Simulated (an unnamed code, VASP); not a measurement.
## TiO2: VASP beside the unnamed code

One calculation is typed for both programs; each brings its own data sets. How far apart do they land? The cell is taken from a series of runs on this material, whose earlier steps may have relaxed, scaled, displaced or heated it; both programs get it as it stands.

Method: plane waves, with VASP 6.6.1 beside it; PBEsol, in the unnamed code.

## Step 1: The starting structure

Symmetry: P3_121, No. 152, trigonal system. The conventional cell has a = 5.291 Å, b = 5.291 Å, c = 6.133 Å, α = 90.00°, β = 90.00°, γ = 120.00°. Ti has 4 O at 1.81 Å nearest. Nearest to O lie 2 Ti at 1.81 Å. Farther neighbours and most contacts between anions are not listed.

## Step 2: unnamed code: single point, PBEsol

The unnamed code runs on its PAW soft_1 files.

A single point takes one fixed geometry, so differences don't come from the geometry; what else differs is listed under the comparison.

input.yaml reads:

```yaml
crystal:
  lattice:
    - [5.291, 0.0, 0.0]
    - [-2.6455, 4.5821404114, 0.0]
    - [0.0, 0.0, 6.133]
  atoms:
    - { symbol: Ti, position: [0.5452877443, 0.5452877443, 0.0] }
    - { symbol: Ti, position: [0.0, 0.4547122557, 0.66666667] }
    - { symbol: Ti, position: [0.4547122557, 0.0, 0.33333333] }
    - { symbol: O, position: [0.5905827446, 0.884310611, 0.10519583] }
    - { symbol: O, position: [0.115689389, 0.7062721336, 0.43852917] }
    - { symbol: O, position: [0.2937278664, 0.4094172554, 0.7718625] }
    - { symbol: O, position: [0.884310611, 0.5905827446, 0.89480417] }
    - { symbol: O, position: [0.7062721336, 0.115689389, 0.56147083] }
    - { symbol: O, position: [0.4094172554, 0.2937278664, 0.2281375] }
kpoints:
  mp_grid: { grid: [4, 4, 3] }
scf:
  occupations: { method: fixed }
hamiltonian:
  xc: pbesol
  pseudopotentials:
    kind: paw
    frozen_core: stored
    paw: { folder: soft_1 }
    xc_functional: pbe
output:
  forces: false
  stress: false
  efg: { quadrupole_moments_barn: { Ti: 0.302, O: -0.02558 } }
  write_density: true
  write_potential: true
  elf: true
  volumetric_format: npy
```

Run with:

```bash
$ dft run input.yaml --threads 4 --pin off --max-ram 8192MiB --backend cpu --events-out ev --progress --plain --runs-dir out
```

Numbers of over 12 decimals in the logs are rounded to 6 here.

The log of the run:

```text
Engine: dft, aarch64-unknown-linux-gnu
Pseudopotentials: kind: paw
Pseudopotential: Ti, paw, valence charge 12, recommended cutoff 420 eV (normal), soft_1/Ti.paw
Pseudopotential: O, paw, valence charge 6, recommended cutoff 420 eV (normal), soft_1/O.paw
Functional definition: PBEsol
  exchange = pbesol_x
  correlation = pbesol_c
Crystal: 9 atoms, lattice volume = 148.689 Å³
Basis set: ecut = 420 eV, 2943 PW (Γ)
Bands: 45, of which v1, the nominal top of the filled ones, is band 36 counted from 1 (35 counted from 0)
Symmetry: 6 space group operations
Space group: P3121 (ITA 152), of the structure as read, at distance tolerance 5.3e-5 Å
k-points: 9 of 48 (time reversal used)
Non-local potential: Ti, projectors of the file, l = 0: 3, l = 1: 2, l = 2: 3, l = 3: 1
Non-local potential: O, projectors of the file, l = 0: 2, l = 1: 2, l = 2: 1
PAW form: soft (Blöchl's): semilocal exchange-correlation on the pseudo side does not see the compensation charge
PAW frozen core: Ti, as the file was generated: the input asks for it (`frozen_core: stored`)
PAW frozen core: O, as the file was generated: the input asks for it (`frozen_core: stored`)
PAW one-centre angular grid: Ti, 590 points (default); XC on 64 Gauss nodes
PAW one-centre angular grid: O, 110 points (default); XC on 64 Gauss nodes
Initial density: superposition of atomic densities (chi_scale 0.1, normalization cell, long waves kept (reshape's long-wave potential 0.01 eV rms))
Initial wavefunctions: pseudopotential atomic-orbital guess
Functional: x = pbesol(κ = 0.804, μ = 0.123457), c = pbesol(β = 0.046)
SCF iter   1: F=—  HF=-10800.027736 eV  |F-HF|=—  |Δ(HF+E_count)|=         —  Δρ=5.27e-2  dr2=5.81e0  ethr=3.10e-3  ⟨swp⟩=3.7  Hψ=1263  notcnv=0  defer=42
preconditioner: auto → Resta (q_TF=auto, 2.418 Å⁻¹)  ε∞=5.7  [insulator: Δε(μ)=3.169 eV  Ē_g=9.733 eV  n_scr=28 (ndim 8)  ℏωp=21.1 eV  f_vac=0.066  ε∞_Penn≈5.7]
SCF iter   2: F=—  HF=-10798.770351 eV  |F-HF|=—  |Δ(HF+E_count)|=    1.26e0  Δρ=2.95e-2  dr2=1.87e0  ethr=3.10e-3  ⟨swp⟩=2.3  Hψ=729  notcnv=0  defer=32
SCF iter   3: F=—  HF=-10798.436468 eV  |F-HF|=—  |Δ(HF+E_count)|=   3.34e-1  Δρ=2.24e-2  dr2=7.33e-1  ethr=2.60e-3  ⟨swp⟩=2.0  Hψ=662  notcnv=0  defer=20
SCF iter   4: F=—  HF=-10798.350516 eV  |F-HF|=—  |Δ(HF+E_count)|=   8.60e-2  Δρ=8.55e-3  dr2=1.35e-1  ethr=1.02e-3  ⟨swp⟩=2.0  Hψ=608  notcnv=0  defer=36
SCF iter   5: F=—  HF=-10798.358735 eV  |F-HF|=—  |Δ(HF+E_count)|=   8.22e-3  Δρ=2.52e-3  dr2=1.29e-2  ethr=1.87e-4  ⟨swp⟩=3.0  Hψ=660  notcnv=0  defer=60
SCF iter   6: F=—  HF=-10798.374716 eV  |F-HF|=—  |Δ(HF+E_count)|=   1.60e-2  Δρ=5.29e-4  dr2=7.62e-4  ethr=1.79e-5  ⟨swp⟩=2.0  Hψ=564  notcnv=0  defer=62
SCF iter   7: F=—  HF=-10798.376333 eV  |F-HF|=—  |Δ(HF+E_count)|=   1.62e-3  Δρ=1.21e-4  dr2=3.15e-5  ethr=1.06e-6  ⟨swp⟩=2.0  Hψ=618  notcnv=0  defer=62
SCF iter   8: F=—  HF=-10798.376407 eV  |F-HF|=—  |Δ(HF+E_count)|=   7.41e-5  Δρ=6.37e-5  dr2=6.73e-6  ethr=4.37e-8  ⟨swp⟩=2.0  Hψ=592  notcnv=0  defer=22
SCF iter   9: F=—  HF=-10798.376409 eV  |F-HF|=—  |Δ(HF+E_count)|=   1.90e-6  Δρ=7.39e-6  dr2=1.68e-7  ethr=9.35e-9  ⟨swp⟩=2.0  Hψ=528  notcnv=0  defer=22
SCF iter  10: F=-10798.376409 eV  HF=-10798.376409 eV  |F-HF|=1.96e-8  |Δ(HF+E_count)|=   2.33e-7  Δρ=3.52e-6  dr2=2.21e-8  ethr=1.39e-10  ⟨swp⟩=9.1  Hψ=1293  notcnv=0
SCF 1 converged in 10 iterations: F = -10798.376409 eV  dr2 = 2.21e-8
  greatest PAW one-centre occupation: 0.999 electrons in one spin orbital (limit 2), on the Ti atom at site 2 (counted from 0), in its partial waves of l = 0
SCF converged after 10 iterations
Free energy (F): -10798.376409 eV
Harris-Foulkes:  -10798.376409 eV  (|F-HF|=1.96e-8)
Internal energy: -10798.376409 eV  (E = F + TS)
E sigma→0 (E₀):  -10798.376409 eV
Fermi energy:    2.187813 eV
--- Per-component energies (eV) ---
  E_band       = -984.359648
  E_kinetic    = 1844.980112
  E_local      = -7326.125917  (includes V_loc(G=0)·N_el)
  E_nonlocal   = 487.889535
  E_hartree    = 2879.834466
  E_xc         = -767.747098
  E_vxc        = -975.892452  (∫ρ·V_xc dr)
  E_paw        = -3989.572601  (= ΣΔE_a)
  E_vpaw       = -774.882177  (= ΣTr[D̂ρ^β])
  E_aug_tail   = 0.004294  (compensation charges beyond the density's cutoff)
  E_ewald      = -3927.639201
  E_smearing   = -0.000000  (= −TS)
  E_closure    = 0.000000  (closes the sum)
  Σ components = -10798.376409   (vs F -10798.376409, Δ=0.00e0)
--- PAW observables at the nuclei: V_zz in 10²¹ V/m², potentials from the cell's mean, atoms counted from 1 ---
  atom   1  Ti V_zz =    -2.435736   η = 0.0219   by run symmetry: allowed   C_q = -17.7865 MHz
            electrostatic potential = -2521.748686 V   contact ρ = none
  atom   2  Ti V_zz =    -2.435736   η = 0.0219   by run symmetry: allowed   C_q = -17.7865 MHz
            electrostatic potential = -2521.748686 V   contact ρ = none
  atom   3  Ti V_zz =    -2.435736   η = 0.0219   by run symmetry: allowed   C_q = -17.7865 MHz
            electrostatic potential = -2521.748686 V   contact ρ = none
  atom   4  O  V_zz =    +1.441051   η = 0.1678   by run symmetry: allowed   C_q = -0.8913 MHz
            electrostatic potential = -618.368403 V   contact ρ = none
  atom   5  O  V_zz =    +1.441051   η = 0.1678   by run symmetry: allowed   C_q = -0.8913 MHz
            electrostatic potential = -618.368403 V   contact ρ = none
  atom   6  O  V_zz =    +1.441051   η = 0.1678   by run symmetry: allowed   C_q = -0.8913 MHz
            electrostatic potential = -618.368403 V   contact ρ = none
  atom   7  O  V_zz =    +1.441051   η = 0.1678   by run symmetry: allowed   C_q = -0.8913 MHz
            electrostatic potential = -618.368403 V   contact ρ = none
  atom   8  O  V_zz =    +1.441051   η = 0.1678   by run symmetry: allowed   C_q = -0.8913 MHz
            electrostatic potential = -618.368403 V   contact ρ = none
  atom   9  O  V_zz =    +1.441051   η = 0.1678   by run symmetry: allowed   C_q = -0.8913 MHz
            electrostatic potential = -618.368403 V   contact ρ = none
--- Band table (eV; the first three rows and the last of 9) ---
  k-point 0: bands = [... 32 lower, 1.3086, 1.8040, 1.8929, 1.8929, 6.0143, 6.4349, 6.4349, 6.7322, ... 5 higher]
  k-point 1: bands = [... 32 lower, 1.5350, 2.0114, 2.0281, 2.0639, 5.8924, 6.2407, 6.3385, 6.5901, ... 5 higher]
  k-point 2: bands = [... 32 lower, 1.5672, 1.6483, 1.7835, 2.0110, 6.1043, 6.2448, 6.4154, 6.7071, ... 5 higher]
  k-point 8: bands = [... 32 lower, 1.5794, 1.6794, 1.8677, 1.9636, 6.2444, 6.5245, 6.6577, 6.9198, ... 5 higher]
```

Elapsed: 2.8 s, on 4 threads of Arm Neoverse V1, shared host; peak memory 0.42 GiB.

The column dr2 measures how far the density is from self-consistency, as an energy; F and HF (Harris–Foulkes) agree once it is small.

## Step 3: VASP: single point, PBEsol

The same cell, functional and mesh now go to VASP, with its own data sets.

Lines of VASP's logs that name or quote its potential files are left out.

INCAR reads:

```
SYSTEM = TiO2
PREC = Accurate
ENCUT = 520
EDIFF = 1E-06
NELM = 120
ISMEAR = 0
SIGMA = 0.01
LREAL = .FALSE.
ALGO = Normal
GGA = PS
NBANDS = 45
LASPH = .TRUE.
LORBIT = 11
LWAVE = .FALSE.
LCHARG = .FALSE.
ISIF = 2
GGA_COMPAT = .FALSE.
EFERMI = MIDGAP
KPAR = 2
```

POSCAR reads:

```
TiO2
1.0
    5.2910000000      0.0000000000      0.0000000000
   -2.6455000000      4.5821404114      0.0000000000
    0.0000000000      0.0000000000      6.1330000000
Ti O
3 6
Direct
    0.5452877443      0.5452877443      0.0000000000
    0.0000000000      0.4547122557      0.6666666700
    0.4547122557      0.0000000000      0.3333333300
    0.5905827446      0.8843106110      0.1051958300
    0.1156893890      0.7062721336      0.4385291700
    0.2937278664      0.4094172554      0.7718625000
    0.8843106110      0.5905827446      0.8948041700
    0.7062721336      0.1156893890      0.5614708300
    0.4094172554      0.2937278664      0.2281375000
```

KPOINTS reads:

```
Automatic mesh
0
Gamma
4 4 3
0 0 0
```

The projector-augmented-wave data sets are Ti_sv and O (PBE family, release 64).

Run with:

```bash
$ mpirun -np 2 vasp_std
```

The log of the run:

```text
[banner, memory and clock lines left out]
running    2 mpi-ranks, on    1 nodes
 distrk:  each k-point on    1 cores,    2 groups
 distr:  one band on    1 cores,    1 groups

 POSCAR found type information on POSCAR TiO
 POSCAR found :  2 types and       9 ions
|                                                                             |
|               ----> ADVICE to this user running VASP <----                  |
|                                                                             |
|     You enforced a specific xc type in the INCAR file but a different       |
|     [... a line on the potential file left out ...]
|     I HOPE YOU KNOW WHAT YOU ARE DOING!                                     |
|                                                                             |

 LDA part: xc-table for (Slater+PW92), standard interpolation
 POSCAR, INCAR and KPOINTS ok, starting setup
 FFT: planning ... GRIDC
 FFT: planning ... GRID_SOFT
 FFT: planning ... GRID
 WAVECAR not read
 entering main loop
       N       E                     dE             d eps       ncg     rms          rms(c)
DAV:   1     0.103291199076E+04    0.10329E+04   -0.36992E+04   834   0.173E+03
DAV:   2     0.750352763888E+02   -0.95788E+03   -0.92376E+03   910   0.526E+02
DAV:   3    -0.912275101685E+02   -0.16626E+03   -0.16502E+03  1095   0.209E+02
DAV:   4    -0.104857956080E+03   -0.13630E+02   -0.13613E+02  1300   0.583E+01
DAV:   5    -0.105669228418E+03   -0.81127E+00   -0.81098E+00  1220   0.111E+01    0.437E+01
DAV:   6    -0.838459544174E+02    0.21823E+02   -0.17627E+02  1262   0.100E+02    0.178E+01
DAV:   7    -0.832600414882E+02    0.58591E+00   -0.39089E+01  1188   0.387E+01    0.123E+01
DAV:   8    -0.831334530456E+02    0.12659E+00   -0.49941E+00  1063   0.187E+01    0.350E+00
DAV:   9    -0.830355155702E+02    0.97937E-01   -0.10014E+00  1186   0.748E+00    0.132E+00
DAV:  10    -0.830480677749E+02   -0.12552E-01   -0.15204E-01   967   0.309E+00    0.626E-01
DAV:  11    -0.830466715413E+02    0.13962E-02   -0.23184E-02   946   0.114E+00    0.135E-01
DAV:  12    -0.830473025576E+02   -0.63102E-03   -0.20557E-03  1151   0.227E-01    0.496E-02
DAV:  13    -0.830472983664E+02    0.41912E-05   -0.28846E-04  1167   0.106E-01    0.140E-02
DAV:  14    -0.830473132607E+02   -0.14894E-04   -0.44686E-05  1181   0.427E-02    0.129E-02
DAV:  15    -0.830473116629E+02    0.15978E-05   -0.84679E-06   927   0.175E-02    0.585E-03
DAV:  16    -0.830473119548E+02   -0.29191E-06   -0.30770E-06   767   0.166E-02
   1 F= -.83047312E+02 E0= -.83047312E+02  d E =0.000000E+00
```

Parts of OUTCAR (step 3):

```text
ion  position               nearest neighbor table
   1  0.545  0.545  0.000-   4 1.81   7 1.81   9 1.81   6 1.81
   2  0.000  0.455  0.667-   6 1.81   8 1.81   5 1.81   7 1.81
   3  0.455  0.000  0.333-   9 1.81   5 1.81   8 1.81   4 1.81
   4  0.591  0.884  0.105-   1 1.81   3 1.81
   5  0.116  0.706  0.439-   3 1.81   2 1.81
   6  0.294  0.409  0.772-   2 1.81   1 1.81
   7  0.884  0.591  0.895-   1 1.81   2 1.81
   8  0.706  0.116  0.561-   2 1.81   3 1.81
   9  0.409  0.294  0.228-   3 1.81   1 1.81

  LATTYP: Found a hexagonal cell.
 ALAT       =     5.2910000000
 C/A-ratio  =     1.1591381591

 Subroutine GETGRP returns: Found  6 space group operations
 (whereof  2 operations were pure point group operations)

The static configuration has the point symmetry C_2 .
 The point group associated with its full space group is D_3 .

 Found      9 irreducible k-points:

   k-points           NKPTS =      9   k-points in BZ     NKDIM =      9   number of bands    NBANDS=     45

   dimension x,y,z NGX =    40 NGY =   40 NGZ =   48
   dimension x,y,z NGXF=    80 NGYF=   80 NGZF=   96

   ENCUT  =  520.0 eV  38.22 Ry    6.18 a.u.   9.84  9.84 11.40*2*pi/ulx,y,z

   NELECT =      72.0000    total number of electrons

 k-points in reciprocal lattice and weights: Automatic mesh
   0.00000000  0.00000000  0.00000000       0.021
   0.25000000  0.00000000  0.00000000       0.125
   0.50000000  0.00000000  0.00000000       0.062
   0.25000000  0.25000000  0.00000000       0.125
   0.00000000  0.00000000  0.33333333       0.042
   0.25000000  0.00000000  0.33333333       0.125
   0.00000000  0.25000000  0.33333333       0.125
   0.50000000  0.00000000  0.33333333       0.125
   0.25000000  0.25000000  0.33333333       0.250

 average (electrostatic) potential at core
       1 -79.4709       2 -79.4709       3 -79.4709       4 -73.5051       5 -73.5051
       6 -73.5051       7 -73.5051       8 -73.5051       9 -73.5051

 E-fermi :   1.3621

 k-point     1 :       0.0000    0.0000    0.0000
  band No.  band energies     occupation
    ...
     32      -1.3585      2.00000
     33      -1.3548      2.00000
     34      -0.8606      2.00000
     35      -0.7684      2.00000
     36      -0.7684      2.00000
     37       3.3244      0.00000
     38       3.7422      0.00000
     39       3.7422      0.00000
     40       4.0409      0.00000
     41       4.0409      0.00000
    ...

 k-point     2 :       0.2500    0.0000    0.0000
  band No.  band energies     occupation
    ...
     32      -1.2817      2.00000
     33      -1.0958      2.00000
     34      -1.0145      2.00000
     35      -0.8795      2.00000
     36      -0.6522      2.00000
     37       3.4141      0.00000
     38       3.5526      0.00000
     39       3.7233      0.00000
     40       4.0157      0.00000
     41       4.2717      0.00000
    ...

 k-point     3 :       0.5000    0.0000    0.0000
  band No.  band energies     occupation
    ...
     32      -1.3047      2.00000
     33      -1.2257      2.00000
     34      -1.1785      2.00000
     35      -0.7508      2.00000
     36      -0.4752      2.00000
     37       3.3866      0.00000
     38       3.4149      0.00000
     39       3.7173      0.00000
     40       4.2976      0.00000
     41       4.7285      0.00000
    ...

  Total        1.4692862      1.4692862     -0.5535456      0.0000000      0.0000000      0.0000000
  in kB       15.8320763     15.8320763     -5.9646491      0.0000000      0.0000000      0.0000000
  external PRESSURE =       8.5665012 kB  Pullay stress =       0.0000000 kB

  energy-cutoff  :      520.00
  volume of cell :      148.69
      direct lattice vectors                 reciprocal lattice vectors
     5.291000000  0.000000000  0.000000000     0.189000189  0.109119310  0.000000000
    -2.645500000  4.582140411  0.000000000     0.000000000  0.218238620  0.000000000
     0.000000000  0.000000000  6.133000000     0.000000000  0.000000000  0.163052340

 POSITION                                       TOTAL-FORCE (eV/Angst)
 -----------------------------------------------------------------------------------
      1.44256      2.49859      0.00000         0.004093      0.007089     -0.000000
     -1.20294      2.08356      4.08867         0.004093     -0.007089     -0.000000
      2.40588      0.00000      2.04433        -0.008186      0.000000     -0.000000
      0.78533      4.05204      0.64517         0.009506     -0.016402      0.002097
     -1.25633      3.23624      2.68950         0.009452      0.016434      0.002097
      0.47100      1.87601      4.73383        -0.018958     -0.000031      0.002097
      3.11650      2.70613      5.48783        -0.018958      0.000031     -0.002097
      3.43083      0.53011      3.44350         0.009506      0.016402     -0.002097
      1.38917      1.34590      1.39917         0.009452     -0.016434     -0.002097
 -----------------------------------------------------------------------------------
    total drift:                                0.000048     -0.000013      0.000000

  FREE ENERGIE OF THE ION-ELECTRON SYSTEM (eV)
  ---------------------------------------------------
  free  energy   TOTEN  =       -83.0473119548 eV

  energy  without entropy=      -83.0473119548  energy(sigma->0) =      -83.04731195

 total charge
# of ion       s       p       d       tot
------------------------------------------
    1        2.264   6.304   1.994  10.562
    2        2.264   6.304   1.994  10.562
    3        2.264   6.304   1.994  10.562
    4        1.575   3.467   0.000   5.042
    5        1.575   3.467   0.000   5.042
    6        1.575   3.467   0.000   5.042
    7        1.575   3.467   0.000   5.042
    8        1.575   3.467   0.000   5.042
    9        1.575   3.467   0.000   5.042
--------------------------------------------------
tot         16.243  39.712   5.983  61.938

[... 3 further parts left out ...]
```

The run ends at a pressure of 0.86 GPa, with forces up to 0.019 eV/Å.

## Step 4: Differences

Known differences besides the potentials themselves: fixed occupations in the unnamed code, narrow Gaussian smearing in VASP; the cutoff is 420 eV in the unnamed code and 520 eV in VASP. Total energies have different zeros and are not compared.

Both answers:

```
              quantity  unnamed  VASP  difference
gap on the k mesh (eV)   3.705  3.675      +0.030
```

A gap on the mesh is an upper bound, since the band edges may lie between its points.

## Step 5: Outcome

```json
{"difference in gap on the k mesh (single point, PBEsol)": "0.030 eV"}
```

The difference in gap on the k mesh is 0.030 eV (single point, PBEsol), within the 0.08 eV picked in this series as the mark of a large difference. How closely two codes agree says nothing of how well the functional describes the real material.

[Lines on the potential files, build, host, timing and source positions are cut from VASP's logs without a mark.]

[Logs are printed without paths, hosts, clocks, repeated set-up lines and the standing remarks that a program may print on its own settings, such as how far it seeks lower states.]

[Hosts, paths, dates, database ids (printed as entryN), source tags and the programs' standing remarks are cut or masked in the printed files.]

[VASP runs that did not converge can be left out without a line of their own.]
